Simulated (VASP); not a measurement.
# LaAs in VASP: a series of runs

The runs below take LaAs through electric field gradients, with PBEsol.

Program: VASP 6.6.1. These are calculated values, not measurements. Logs are shortened: lines on timing, memory, paths and dates and some standing lists are left out, and cuts for length are marked.

### Step 1. The cell of the first run

It takes space group R-3m (No. 166, trigonal). Conventional cell: a = 4.353 Å, b = 4.353 Å, c = 10.503 Å, α = 90.00°, β = 90.00°, γ = 120.00°. La (site symmetry -3m) has 6 As at 3.06 Å within 4.0 Å. As (site symmetry -3m) has 6 La at 3.06 Å within 4.0 Å.

### Step 2. Electric field gradients, PBEsol (equal xy, yz and zx shear strains of -1 %)

File INCAR:

```
ALGO = Normal
EDIFF = 1E-8
ENCUT = 520
GGA = PS
ISIF = 2
ISMEAR = -1
LASPH = True
LCHARG = False
LEFG = True
LREAL = False
LWAVE = False
NBANDS = 15
NELM = 60
PREC = Accurate
SIGMA = 0.05
```

File KPOINTS:

```
k-points
0
Gamma
  12 12 12
```

File POSCAR:

```
LaAs
1.0
   -0.0306250000      3.0471875000      3.0471875000
    3.0471875000     -0.0306250000      3.0471875000
    3.0471875000      3.0471875000     -0.0306250000
La As
1 1
Direct
    0.0000000000      0.0000000000      0.0000000000
    0.5000000000      0.5000000000      0.5000000000
```

Potentials or basis: VASP PAW PBE potentials, release 64 (La, As).

Run with:

```bash
cat potpaw_PBE.64/La/POTCAR potpaw_PBE.64/As/POTCAR > POTCAR
mpirun -np 1 vasp_std > vasp.out
```

OUTCAR:

```text
EDIFF = 1E-8
   ENCUT = 520
   GGA = PS
   ISIF = 2
   ISMEAR = -1
   LASPH = True
   LREAL = False
   NELM = 60
   PREC = Accurate

 ion  position               nearest neighbor table
   1  0.000  0.000  0.000-   2 3.06   2 3.06   2 3.06   2 3.06   2 3.06   2 3.06
   2  0.500  0.500  0.500-   1 3.06   1 3.06   1 3.06   1 3.06   1 3.06   1 3.06

  LATTYP: Found a trigonal (rhomboedric) cell.
 ALAT       =     4.3094827080
 COS(alpha) =     0.4899250057

  Lattice vectors:

 A1 = (  -0.0306250000,   3.0471875000,   3.0471875000)
 A2 = (   3.0471875000,  -0.0306250000,   3.0471875000)
 A3 = (   3.0471875000,   3.0471875000,  -0.0306250000)

Analysis of symmetry for initial positions (statically):
=====================================================================
 Subroutine PRICEL returns:
 Original cell was already a primitive cell.

 Routine SETGRP: Setting up the symmetry group for a
 trigonal (rhombohedral) supercell.

 Subroutine GETGRP returns: Found 12 space group operations
 (whereof 12 operations were pure point group operations)
 out of a pool of 12 trial point group operations.

The static configuration has the point symmetry D_3d.

Analysis of symmetry for dynamics (positions and initial velocities):
=====================================================================
 Subroutine PRICEL returns:
 Original cell was already a primitive cell.

 Routine SETGRP: Setting up the symmetry group for a
 trigonal (rhombohedral) supercell.

 Subroutine GETGRP returns: Found 12 space group operations
 (whereof 12 operations were pure point group operations)
 out of a pool of 12 trial point group operations.

The dynamic configuration has the point symmetry D_3d.

 Subroutine INISYM returns: Found 12 space group operations
 (whereof 12 operations are pure point group operations),
 and found     1 'primitive' translations

----------------------------------------------------------------------------------------

                                     Primitive cell

  volume of cell :      57.4415

  direct lattice vectors                    reciprocal lattice vectors
    -0.030625000  3.047187500  3.047187500    -0.161632571  0.163273511  0.163273511
     3.047187500 -0.030625000  3.047187500     0.163273511 -0.161632571  0.163273511
     3.047187500  3.047187500 -0.030625000     0.163273511  0.163273511 -0.161632571

  length of vectors
     4.309482708  4.309482708  4.309482708     0.281853804  0.281853804  0.281853804

  position of ions in fractional coordinates (direct lattice)
     0.000000000  0.000000000  0.000000000
     0.500000000  0.500000000  0.500000000

  ion indices of the primitive-cell ions
   primitive index   ion index
                 1           1
                 2           2

----------------------------------------------------------------------------------------

 KPOINTS: k-points

Automatic generation of k-mesh.
 Grid dimensions read from file:
 generate k-points for:   12   12   12

 Generating k-lattice:

  Cartesian coordinates                     Fractional coordinates (reciprocal lattice)
    -0.013469381  0.013606126  0.013606126     0.083333333  0.000000000  0.000000000
     0.013606126 -0.013469381  0.013606126     0.000000000  0.083333333  0.000000000
     0.013606126  0.013606126 -0.013469381     0.000000000  0.000000000  0.083333333

  Length of vectors
     0.023487817  0.023487817  0.023487817

  Shift w.r.t. Gamma in fractional coordinates (k-lattice)
     0.000000000  0.000000000  0.000000000

 Subroutine IBZKPT returns following result:
 ===========================================

 Found    189 irreducible k-points:

 Following reciprocal coordinates:
            Coordinates               Weight
  0.000000  0.000000  0.000000      1.000000
  0.083333  0.000000  0.000000      6.000000
  0.166667  0.000000  0.000000      6.000000
  0.250000  0.000000 -0.000000      6.000000
  0.333333  0.000000  0.000000      6.000000
  0.416667  0.000000  0.000000      6.000000
[... 16 lines left out ...]
  0.500000  0.166667 -0.000000     12.000000
 -0.416667  0.166667 -0.000000     12.000000
 [... further k-points ...]
   k-points           NKPTS =    189   k-points in BZ     NKDIM =    189   number of bands    NBANDS=     15
   number of dos      NEDOS =    301   number of ions     NIONS =      2
   total plane-waves  NPLWV =  32768
   dimension x,y,z NGX =    32 NGY =   32 NGZ =   32
   dimension x,y,z NGXF=    64 NGYF=   64 NGZF=   64
   ions per type =               1   1
   NGX,Y,Z   is equivalent  to a cutoff of  12.34, 12.34, 12.34 a.u.
   NGXF,Y,Z  is equivalent  to a cutoff of  24.69, 24.69, 24.69 a.u.
 SYSTEM =  unknown system
   PREC   = accura    normal or accurate (medium, high low for compatibility)
   ISTART =      0    job   : 0-new  1-cont  2-samecut
   ICHARG =      2    charge: 1-file 2-atom 10-const
   ISPIN  =      1    spin polarized calculation?
   LNONCOLLINEAR =      F non collinear calculations
   LSORBIT =      F    spin-orbit coupling
   LASPH  =      T    aspherical Exc in radial PAW
   ENCUT  =  520.0 eV  38.22 Ry    6.18 a.u.   8.01  8.01  8.01*2*pi/ulx,y,z
   NELM   =     60;   NELMIN=  2; NELMDL= -5     # of ELM steps
   EDIFF  = 0.1E-07   stopping-criterion for ELM
   LREAL  =      F    real-space projection
   EDIFFG = 0.1E-06   stopping-criterion for IOM
   NSW    =      0    number of steps for IOM
   IBRION =     -1    ionic relax: 0-MD 1-quasi-New 2-CG
   NFREE  =      0    steps in history (QN), initial steepest desc. (CG)
   ISIF   =      2    stress and relaxation
   ISYM   =      2    0-nonsym 1-usesym 2-fastsym
   POTIM  = 0.5000    time-step for ionic-motion
   TEBEG  =    0.0;   TEEND  =   0.0 temperature during run
   PSTRESS=    0.0 pullay stress
   NELECT =      16.0000    total number of electrons
   NUPDOWN=      -1.0000    fix difference up-down
   EMIN   =  10.00;   EMAX   =-10.00  energy-range for DOS
   EFERMI =   0.00;   METHOD = LEGACY
   ISMEAR =    -1;   SIGMA  =   0.05  broadening in eV -4-tet -1-fermi 0-gaus
   EFERMI_NEDOS =   21; number of points for ismear=-14 and -15
   IALGO  =     38    algorithm
   IMIX   =      4    mixing-type and parameters
     AMIX     =   0.40;   BMIX     =  1.00
     AMIX_MAG =   1.60;   BMIX_MAG =  1.00
  volume/ion in A,a.u.               =      28.72       193.82
  Fermi-wavevector in a.u.,A,eV,Ry     =   1.069152  2.020405 15.552641  1.143087
  Thomas-Fermi vector in A             =   2.204823
   LORBIT       =      0    0 simple, 1 ext, 2 COOP (PROOUT), +10 PAW based schemes
   GGA     = PS    functional components
   LHFCALC =     F    Hartree Fock is set to
   AEXX    =    0.0000 exact exchange contribution
   IVDW    =     0    specifies the selected vdW correction
   LEPSILON=     F    determine dielectric tensor
   LRPA    =     F    only Hartree local field effects (RPA)
 non-spin polarized calculation
  energy-cutoff  :      520.00
  volume of cell :       57.44
 maximum number of plane-waves:      1566
   NGX = 17   NGY = 17   NGZ = 17

 number of electron      16.0000000 magnetization

 Free energy of the ion-electron system (eV)
  ---------------------------------------------------
  ext. energy  EPLUGINS =         0.00000000
  ---------------------------------------------------
  free energy    TOTEN  =       -13.53308188 eV

  energy without entropy =      -13.53162516  energy(sigma->0) =      -13.53235352

 E-fermi :   5.9940     XC(G=0):  -9.8325

 val. band max:        5.9520813272   @ k =   0.0833   0.0833  -0.0000
 cond. band min:       5.9963356384   @ k =   0.0833   0.0833  -0.0000
 fundamental gap:      0.0442543112
 Fermi energy:         5.9940410202

 k-point     1 :       0.0000    0.0000    0.0000
  band No.  band energies     occupation
      1     -25.9891      2.00000
      2      -9.5518      2.00000
      3      -9.5518      2.00000
      4      -9.5410      2.00000
      5      -3.9263      2.00000
      6       6.0878      0.26603
      7       6.0878      0.26603
      8       6.1452      0.09271
      9       7.5454      0.00000
     10       7.5454      0.00000
     11       7.6782      0.00000
     12       8.4686      0.00000
     13       8.5168      0.00000
     14       8.5168      0.00000
     15       9.0179      0.00000
[... 397 lines left out ...]
 k-point    24 :      -0.4167    0.1667   -0.0000
  band No.  band energies     occupation
      1     -25.9448      2.00000
      2     -10.1141      2.00000
      3      -9.6842      2.00000
      4      -9.6017      2.00000
      5      -2.7628      2.00000
      6       3.1498      2.00000
      7       4.4288      2.00000
      8       4.5036      2.00000
      9       8.2455      0.00000
     10       8.5120      0.00000
     11       8.6060      0.00000
     12       8.8504      0.00000
     13       8.8915      0.00000
     14       8.9626      0.00000
     15       9.0102      0.00000

 [... further k-points ...]
[... 5 lines left out ...]
  --------------------------------------------------------------------------------------
  -------------------------------------------------------------------------------------
  Total       -0.1774260     -0.1774260     -0.1774260      0.1009543      0.1009543      0.1009543
  in kB       -4.9488278     -4.9488278     -4.9488278      2.8158529      2.8158529      2.8158529
  external PRESSURE =      -4.9488278 kB  Pullay stress =       0.0000000 kB

 VOLUME and BASIS-vectors are now :
 -----------------------------------------------------------------------------
  energy-cutoff  :      520.00
  volume of cell :       57.44
      direct lattice vectors                 reciprocal lattice vectors
    -0.030625000  3.047187500  3.047187500    -0.161632571  0.163273511  0.163273511
     3.047187500 -0.030625000  3.047187500     0.163273511 -0.161632571  0.163273511
     3.047187500  3.047187500 -0.030625000     0.163273511  0.163273511 -0.161632571

 POSITION                                       TOTAL-FORCE (eV/Angst)
 -----------------------------------------------------------------------------------
      0.00000      0.00000      0.00000        -0.000000      0.000000     -0.000000
      3.03188      3.03188      3.03188         0.000000     -0.000000      0.000000
 -----------------------------------------------------------------------------------
    total drift:                                0.000000     -0.000000     -0.000000

  FREE ENERGIE OF THE ION-ELECTRON SYSTEM (eV)
  ---------------------------------------------------
  free  energy   TOTEN  =       -13.5330818809 eV

  energy  without entropy=      -13.5316251564  energy(sigma->0) =      -13.53235352

 Electric field gradients (V/A^2)
---------------------------------------------------------------------
 ion       V_xx      V_yy      V_zz      V_xy      V_xz      V_yz
---------------------------------------------------------------------
   1      -0.000     0.000    -0.000     1.192     1.192     1.192
   2      -0.000    -0.000    -0.000     0.131     0.131     0.131
---------------------------------------------------------------------

 Electric field gradients after diagonalization (V/A^2)
 (convention: |V_zz| > |V_xx| > |V_yy|)
----------------------------------------------------------------------
 ion       V_xx      V_yy      V_zz     asymmetry (V_yy - V_xx)/ V_zz
----------------------------------------------------------------------
   1      -1.192    -1.192     2.385       0.000
   2      -0.131    -0.131     0.263       0.000
----------------------------------------------------------------------

           NMR quadrupolar parameters

 Cq : quadrupolar parameter    Cq=e*Q*V_zz/h
 eta: asymmetry parameters     (V_yy - V_xx)/ V_zz
 Q  : nuclear electric quadrupole moment in mb (millibarn)
----------------------------------------------------------------------
 ion       Cq(MHz)       eta       Q (mb)
----------------------------------------------------------------------
   1       0.006       0.000       1.000
   2       0.001       0.000       1.000
----------------------------------------------------------------------
```

Run time: 2.1 min. Hardware: 1 thread of Intel Xeon Platinum 8488C (Sapphire Rapids), shared host; peak memory 0.34 GiB.

Results:

```yaml
Free_energy: -13.5331 eV
Pressure: -0.5 GPa
Band_gap_on_the_k_mesh: zero (band 8 reaches 6.15 eV, above the bottom of band 9 at 5.84 eV)
```

Stress tensor (GPa, compression positive):
```
-0.49  0.28  0.28
 0.28 -0.49  0.28
 0.28  0.28 -0.49
```

Electric field gradients, principal values (V/Å²):
```
atom   least  middle  greatest (by size)
1 La  -1.192  -1.192               2.385
2 As  -0.131  -0.131               0.263
```

Caveat: the cell differs from its parent crystal (equal xy, yz and zx shear strains of -1 %); without QUAD_EFG the Cq values of the log hold for a quadrupole moment of 1 mb, not for the nuclei; the PAW data sets were made with another functional, which shifts forces and pressure a little; spin-orbit coupling is left out, which moves the levels of the heavy elements.

### Step 3. Electric field gradients, PBEsol (equal xy, yz and zx shear strains of +1 %)

File INCAR:

```
PREC = Accurate
ENCUT = 520
EDIFF = 1E-8
ISMEAR = -1
SIGMA = 0.05
LREAL = False
LASPH = True
NELM = 100
ALGO = Normal
ISIF = 2
LWAVE = False
LCHARG = False
GGA = PS
LEFG = True
NBANDS = 15
```

File KPOINTS:

```
regular mesh
0
Gamma
  12 12 12
```

File POSCAR:

```
LaAs
1.0
    0.0306250000      3.0778125000      3.0778125000
    3.0778125000      0.0306250000      3.0778125000
    3.0778125000      3.0778125000      0.0306250000
La As
1 1
Direct
    0.0000000000      0.0000000000      0.0000000000
    0.5000000000      0.5000000000      0.5000000000
```

Potentials or basis: VASP PAW PBE potentials, release 64 (La, As).

Run with:

```bash
cat potpaw_PBE.64/La/POTCAR potpaw_PBE.64/As/POTCAR > POTCAR
mpirun -np 1 vasp_std > vasp.out
```

OUTCAR:

```text
PREC = Accurate
   ENCUT = 520
   EDIFF = 1E-8
   ISMEAR = -1
   LREAL = False
   LASPH = True
   NELM = 100
   ISIF = 2
   GGA = PS

 ion  position               nearest neighbor table
   1  0.000  0.000  0.000-   2 3.06   2 3.06   2 3.06   2 3.06   2 3.06   2 3.06
   2  0.500  0.500  0.500-   1 3.06   1 3.06   1 3.06   1 3.06   1 3.06   1 3.06

  LATTYP: Found a trigonal (rhomboedric) cell.
 ALAT       =     4.3527919156
 COS(alpha) =     0.5099250056

  Lattice vectors:

 A1 = (   0.0306250000,   3.0778125000,   3.0778125000)
 A2 = (   3.0778125000,   0.0306250000,   3.0778125000)
 A3 = (   3.0778125000,   3.0778125000,   0.0306250000)

Analysis of symmetry for initial positions (statically):
=====================================================================
 Subroutine PRICEL returns:
 Original cell was already a primitive cell.

 Routine SETGRP: Setting up the symmetry group for a
 trigonal (rhombohedral) supercell.
[... 620 lines left out ...]
  volume of cell :       57.44
      direct lattice vectors                 reciprocal lattice vectors
     0.030625000  3.077812500  3.077812500    -0.164898040  0.163273429  0.163273429
     3.077812500  0.030625000  3.077812500     0.163273429 -0.164898040  0.163273429
     3.077812500  3.077812500  0.030625000     0.163273429  0.163273429 -0.164898040

 POSITION                                       TOTAL-FORCE (eV/Angst)
 -----------------------------------------------------------------------------------
      0.00000      0.00000      0.00000         0.000000     -0.000000      0.000000
      3.09312      3.09312      3.09312        -0.000000      0.000000     -0.000000
 -----------------------------------------------------------------------------------
    total drift:                                0.000000     -0.000000     -0.000000

  FREE ENERGIE OF THE ION-ELECTRON SYSTEM (eV)
  ---------------------------------------------------
  free  energy   TOTEN  =       -13.5330433412 eV

  energy  without entropy=      -13.5315835154  energy(sigma->0) =      -13.53231343

 Electric field gradients (V/A^2)
---------------------------------------------------------------------
 ion       V_xx      V_yy      V_zz      V_xy      V_xz      V_yz
---------------------------------------------------------------------
   1      -0.000     0.000    -0.000    -1.152    -1.152    -1.152
   2      -0.000    -0.000     0.000     0.014     0.014     0.014
---------------------------------------------------------------------

 Electric field gradients after diagonalization (V/A^2)
 (convention: |V_zz| > |V_xx| > |V_yy|)
----------------------------------------------------------------------
 ion       V_xx      V_yy      V_zz     asymmetry (V_yy - V_xx)/ V_zz
----------------------------------------------------------------------
   1       1.152     1.152    -2.304       0.000
   2      -0.014    -0.014     0.029       0.000
----------------------------------------------------------------------

           NMR quadrupolar parameters

 Cq : quadrupolar parameter    Cq=e*Q*V_zz/h
 eta: asymmetry parameters     (V_yy - V_xx)/ V_zz
 Q  : nuclear electric quadrupole moment in mb (millibarn)
----------------------------------------------------------------------
 ion       Cq(MHz)       eta       Q (mb)
----------------------------------------------------------------------
   1      -0.006       0.000       1.000
   2       0.000       0.000       1.000
----------------------------------------------------------------------
```

Wall time 2.1 min (1 thread of Intel Xeon Platinum 8488C (Sapphire Rapids), shared host); peak memory 0.34 GiB.

What came out:

* Free energy: -13.5330 eV
* Pressure: -0.5 GPa
* Band gap on the k mesh: zero (band 8 reaches 6.13 eV, above the bottom of band 9 at 5.83 eV)

Stress tensor (GPa, compression positive):
```
-0.49 -0.30 -0.30
-0.30 -0.49 -0.30
-0.30 -0.30 -0.49
```

Electric field gradients, principal values (V/Å²):
```tsv
atom	least	middle	greatest (by size)
1 La	1.152	1.152	-2.304
2 As	-0.014	-0.014	0.029
```

Caveat: the cell differs from its parent crystal (equal xy, yz and zx shear strains of +1 %); without QUAD_EFG the Cq values of the log hold for a quadrupole moment of 1 mb, not for the nuclei; the PAW data sets were made with another functional, which shifts forces and pressure a little; spin-orbit coupling is left out, which moves the levels of the heavy elements.

(Continued in part 2 of 3.)
